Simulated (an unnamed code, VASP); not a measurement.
## Cross-check of RuSe2 between VASP and the unnamed code

Aim: how closely do two programs agree when they are given the same cell, functional and k mesh? The cell is taken from a series of runs on this material, whose earlier steps may have relaxed, scaled, displaced or heated it; both programs get it as it stands.

Main program and level: unnamed code; plane waves, with VASP 6.6.1 beside it; PBE0.

**1. The starting structure**

Symmetry: Pa-3, No. 205, cubic system. Conventional cell: a = 5.934 Å, b = 5.934 Å, c = 5.934 Å, α = 90.00°, β = 90.00°, γ = 90.00°. Ru has 6 Se at 2.47 Å nearest. Nearest to Se lie 3 Ru at 2.47 Å and 1 Se at 2.49 Å. Farther neighbours and most contacts between anions are not listed.

As a file:

```cif
data_structure
_symmetry_space_group_name_H-M 'P 1'
_symmetry_Int_Tables_number 1
_cell_length_a 5.9336
_cell_length_b 5.9336
_cell_length_c 5.9336
_cell_angle_alpha 90.000
_cell_angle_beta 90.000
_cell_angle_gamma 90.000
_cell_volume 208.91
loop_
_atom_site_label
_atom_site_type_symbol
_atom_site_fract_x
_atom_site_fract_y
_atom_site_fract_z
_atom_site_occupancy
Ru1 Ru 0.00000 0.00000 0.00000 1
Ru2 Ru 0.50000 0.00000 0.50000 1
Ru3 Ru 0.50000 0.50000 0.00000 1
Ru4 Ru 0.00000 0.50000 0.50000 1
Se5 Se 0.37877 0.37877 0.37877 1
Se6 Se 0.12123 0.62123 0.87877 1
Se7 Se 0.87877 0.12123 0.62123 1
Se8 Se 0.62123 0.87877 0.12123 1
Se9 Se 0.62123 0.62123 0.62123 1
Se10 Se 0.87877 0.37877 0.12123 1
Se11 Se 0.12123 0.87877 0.37877 1
Se12 Se 0.37877 0.12123 0.87877 1
```

**2. VASP: single point, PBE0**

With cell and atoms fixed, the geometry can't cause a difference; cores, projectors, grids and the points listed under the comparison can.

Lines of VASP's logs that name or quote its potential files are left out.

The run reads the wave functions of an earlier VASP run, which isn't shown here.

The input, INCAR:

```
SYSTEM = RuSe2
PREC = Accurate
ENCUT = 400
EDIFF = 1E-06
NELM = 100
ISMEAR = 0
SIGMA = 0.02
LREAL = .FALSE.
ALGO = Normal
LHFCALC = .TRUE.
AEXX = 0.25
GGA = PE
LASPH = .TRUE.
NBANDS = 64
PRECFOCK = Fast
LORBIT = 11
LWAVE = .FALSE.
LCHARG = .FALSE.
KPAR = 8
NCORE = 2
ISIF = 2
```

The input, POSCAR:

```
RuSe2
1.0
    5.9336000000      0.0000000000      0.0000000000
    0.0000000000      5.9336000000      0.0000000000
    0.0000000000      0.0000000000      5.9336000000
Ru Se
4 8
Direct
    0.0000000000      0.0000000000      0.0000000000
    0.5000000000      0.0000000000      0.5000000000
    0.5000000000      0.5000000000      0.0000000000
    0.0000000000      0.5000000000      0.5000000000
    0.3787734515      0.3787734515      0.3787734515
    0.1212265485      0.6212265485      0.8787734515
    0.8787734515      0.1212265485      0.6212265485
    0.6212265485      0.8787734515      0.1212265485
    0.6212265485      0.6212265485      0.6212265485
    0.8787734515      0.3787734515      0.1212265485
    0.1212265485      0.8787734515      0.3787734515
    0.3787734515      0.1212265485      0.8787734515
```

The input, KPOINTS:

```
Automatic mesh
0
Gamma
4 4 4
0 0 0
```

PAW data sets: Ru_pv and Se (PBE family, release 64).

Launch:

```console
> mpirun -np 16 vasp_std
```

Numbers of over 12 decimals in the logs are rounded to 6 here.

Log:

```text
[banner, memory and clock lines left out]
running   16 mpi-ranks, on    1 nodes
 distrk:  each k-point on    2 cores,    8 groups
 distr:  one band on    2 cores,    1 groups

 POSCAR found type information on POSCAR RuSe
 POSCAR found :  2 types and      12 ions
 LDA part: xc-table for (Slater+PW92), standard interpolation
 found WAVECAR, reading the header
 POSCAR, INCAR and KPOINTS ok, starting setup
 FFT: planning ... GRIDC
 FFT: planning ... GRID_SOFT
 FFT: planning ... GRID
 reading WAVECAR
 the WAVECAR file was read successfully
 initial charge from wavefunction
 entering main loop
       N       E                     dE             d eps       ncg     rms          rms(c)
DAV:   1    -0.948301602789E+02   -0.94830E+02   -0.27992E+00  1424   0.927E+00    0.432E+00
DAV:   2    -0.950122231040E+02   -0.18206E+00   -0.24581E-01  1480   0.205E+00    0.306E+00
DAV:   3    -0.950219877978E+02   -0.97647E-02   -0.32821E-02  1448   0.719E-01    0.187E+00
DAV:   4    -0.950204169409E+02    0.15709E-02   -0.63277E-03  1496   0.338E-01    0.108E+00
DAV:   5    -0.950191283808E+02    0.12886E-02   -0.10532E-03  1464   0.137E-01    0.629E-01
DAV:   6    -0.950185646174E+02    0.56376E-03   -0.17304E-04  1544   0.530E-02    0.370E-01
DAV:   7    -0.950183620881E+02    0.20253E-03   -0.48717E-05  1456   0.294E-02    0.215E-01
DAV:   8    -0.950182966077E+02    0.65480E-04   -0.17206E-05  1496   0.186E-02    0.124E-01
DAV:   9    -0.950182773204E+02    0.19287E-04   -0.61482E-06  1264   0.113E-02    0.709E-02
DAV:  10    -0.950182723223E+02    0.49981E-05   -0.21884E-06   720   0.723E-03    0.406E-02
DAV:  11    -0.950182713719E+02    0.95043E-06   -0.10388E-06   704   0.498E-03
   1 F= -.95018271E+02 E0= -.95018271E+02  d E =-.979114E-32
```

From OUTCAR (step 2):

```text
ion  position               nearest neighbor table
   1  0.000  0.000  0.000-   6 2.47   7 2.47   8 2.47  10 2.47  11 2.47  12 2.47
   2  0.500  0.000  0.500-   5 2.47   7 2.47   8 2.47   9 2.47  11 2.47  12 2.47
   3  0.500  0.500  0.000-   5 2.47   6 2.47   8 2.47   9 2.47  10 2.47  12 2.47
   4  0.000  0.500  0.500-   5 2.47   6 2.47   7 2.47   9 2.47  10 2.47  11 2.47
   5  0.379  0.379  0.379-   2 2.47   3 2.47   4 2.47   9 2.49
   6  0.121  0.621  0.879-   1 2.47   3 2.47   4 2.47  10 2.49
   7  0.879  0.121  0.621-   1 2.47   2 2.47   4 2.47  11 2.49
   8  0.621  0.879  0.121-   1 2.47   2 2.47   3 2.47  12 2.49
   9  0.621  0.621  0.621-   2 2.47   3 2.47   4 2.47   5 2.49
  10  0.879  0.379  0.121-   1 2.47   3 2.47   4 2.47   6 2.49
  11  0.121  0.879  0.379-   1 2.47   2 2.47   4 2.47   7 2.49
  12  0.379  0.121  0.879-   1 2.47   2 2.47   3 2.47   8 2.49

  LATTYP: Found a simple cubic cell.
 ALAT       =     5.9336000000

 Subroutine GETGRP returns: Found 24 space group operations
 (whereof  6 operations were pure point group operations)

The static configuration has the point symmetry S_6 .
 The point group associated with its full space group is T_h .

 Found     11 irreducible k-points:

   k-points           NKPTS =     11   k-points in BZ     NKDIM =     64   number of bands    NBANDS=     64

   dimension x,y,z NGX =    40 NGY =   40 NGZ =   40
   dimension x,y,z NGXF=    80 NGYF=   80 NGZF=   80

   ENCUT  =  400.0 eV  29.40 Ry    5.42 a.u.   9.68  9.68  9.68*2*pi/ulx,y,z

   NELECT =     104.0000    total number of electrons

 k-points in reciprocal lattice and weights: Automatic mesh
   0.00000000  0.00000000  0.00000000       0.016
   0.25000000  0.00000000  0.00000000       0.094
   0.50000000  0.00000000  0.00000000       0.047
   0.25000000  0.25000000  0.00000000       0.188
   0.50000000  0.25000000  0.00000000       0.094
  -0.25000000  0.50000000  0.00000000       0.094
   0.50000000  0.50000000  0.00000000       0.047
   0.25000000  0.25000000  0.25000000       0.125
   0.50000000  0.25000000  0.25000000       0.188
   0.50000000  0.50000000  0.25000000       0.094
   0.50000000  0.50000000  0.50000000       0.016

  exchange ACFDT corr.  =         0.00000000  see jH, gK, PRB 81, 115126

 average (electrostatic) potential at core
       1 -65.2979       2 -65.2979       3 -65.2979       4 -65.2979       5 -47.5288
       6 -47.5288       7 -47.5288       8 -47.5288       9 -47.5288      10 -47.5288
      11 -47.5288      12 -47.5288

 E-fermi :   6.2731

 k-point     1 :       0.0000    0.0000    0.0000
  band No.  band energies     occupation
    ...
     48       5.2237      2.00000
     49       5.4903      2.00000
     50       6.0327      2.00000
     51       6.0327      2.00000
     52       6.0327      2.00000
     53       7.9234      0.00000
     54       9.9190      0.00000
     55       9.9190      0.00000
     56       9.9190      0.00000
     57      10.3060      0.00000
    ...

 k-point     2 :       0.2500    0.0000    0.0000
  band No.  band energies     occupation
    ...
     48       5.4292      2.00000
     49       5.8266      2.00000
     50       5.8366      2.00000
     51       5.9565      2.00000
     52       6.0988      2.00000
     53       8.6097      0.00000
     54       9.5821      0.00000
     55       9.9925      0.00000
     56       9.9974      0.00000
     57      10.1242      0.00000
    ...

 k-point     3 :       0.5000    0.0000    0.0000
  band No.  band energies     occupation
    ...
     48       5.5701      2.00000
     49       5.9635      2.00000
     50       5.9635      2.00000
     51       6.1096      2.00000
     52       6.1096      2.00000
     53       9.6069      0.00000
     54       9.6069      0.00000
     55       9.6497      0.00000
     56       9.6497      0.00000
     57      10.8783      0.00000
    ...

  Total       -1.0191521     -1.0191521     -1.0191521      0.0000000      0.0000000     -0.0000000
  in kB       -7.8161842     -7.8161842     -7.8161842      0.0000000      0.0000000     -0.0000000
  external PRESSURE =      -7.8161842 kB  Pullay stress =       0.0000000 kB

  energy-cutoff  :      400.00
  volume of cell :      208.91
      direct lattice vectors                 reciprocal lattice vectors
     5.933600000  0.000000000  0.000000000     0.168531751  0.000000000  0.000000000
     0.000000000  5.933600000  0.000000000     0.000000000  0.168531751  0.000000000
     0.000000000  0.000000000  5.933600000     0.000000000  0.000000000  0.168531751

 POSITION                                       TOTAL-FORCE (eV/Angst)
 -----------------------------------------------------------------------------------
      0.00000      0.00000      0.00000         0.000000      0.000000     -0.000000
      2.96680      0.00000      2.96680         0.000000      0.000000     -0.000000
      2.96680      2.96680      0.00000         0.000000      0.000000     -0.000000
      0.00000      2.96680      2.96680         0.000000      0.000000     -0.000000
      2.24749      2.24749      2.24749         0.365671      0.365671      0.365671
      0.71931      3.68611      5.21429        -0.365671     -0.365671      0.365671
      5.21429      0.71931      3.68611         0.365671     -0.365671     -0.365671
      3.68611      5.21429      0.71931        -0.365671      0.365671     -0.365671
      3.68611      3.68611      3.68611        -0.365671     -0.365671     -0.365671
      5.21429      2.24749      0.71931         0.365671      0.365671     -0.365671
      0.71931      5.21429      2.24749        -0.365671      0.365671      0.365671
      2.24749      0.71931      5.21429         0.365671     -0.365671      0.365671
 -----------------------------------------------------------------------------------
    total drift:                                0.000000     -0.000000      0.000000

  FREE ENERGIE OF THE ION-ELECTRON SYSTEM (eV)
  ---------------------------------------------------
  free  energy   TOTEN  =       -95.0182713719 eV

  energy  without entropy=      -95.0182713719  energy(sigma->0) =      -95.01827137

 total charge
# of ion       s       p       d       tot
------------------------------------------
    1        0.315   6.289   6.148  12.752
    2        0.315   6.289   6.148  12.752
    3        0.315   6.289   6.148  12.752
    4        0.315   6.289   6.148  12.752
    5        1.466   2.317   0.100   3.884
    6        1.466   2.317   0.100   3.884
    7        1.466   2.317   0.100   3.884
    8        1.466   2.317   0.100   3.884
    9        1.466   2.317   0.100   3.884
   10        1.466   2.317   0.100   3.884
   11        1.466   2.317   0.100   3.884
   12        1.466   2.317   0.100   3.884
--------------------------------------------------
tot         12.992  43.697  25.392  82.082

[... 3 further parts left out ...]
```

This run has no spin polarisation, so a moment on Ru, if there is one, isn't seen.

[end of part 1 of 2]

[Lines on the potential files, build, host, timing and source positions are cut from VASP's logs without a mark.]

[Logs are printed without paths, hosts, clocks, repeated set-up lines and the standing remarks that a program may print on its own settings, such as how far it seeks lower states.]

[Hosts, paths, dates, database ids (printed as entryN), source tags and the programs' standing remarks are cut or masked in the printed files.]

[VASP runs that did not converge can be left out without a line of their own.]
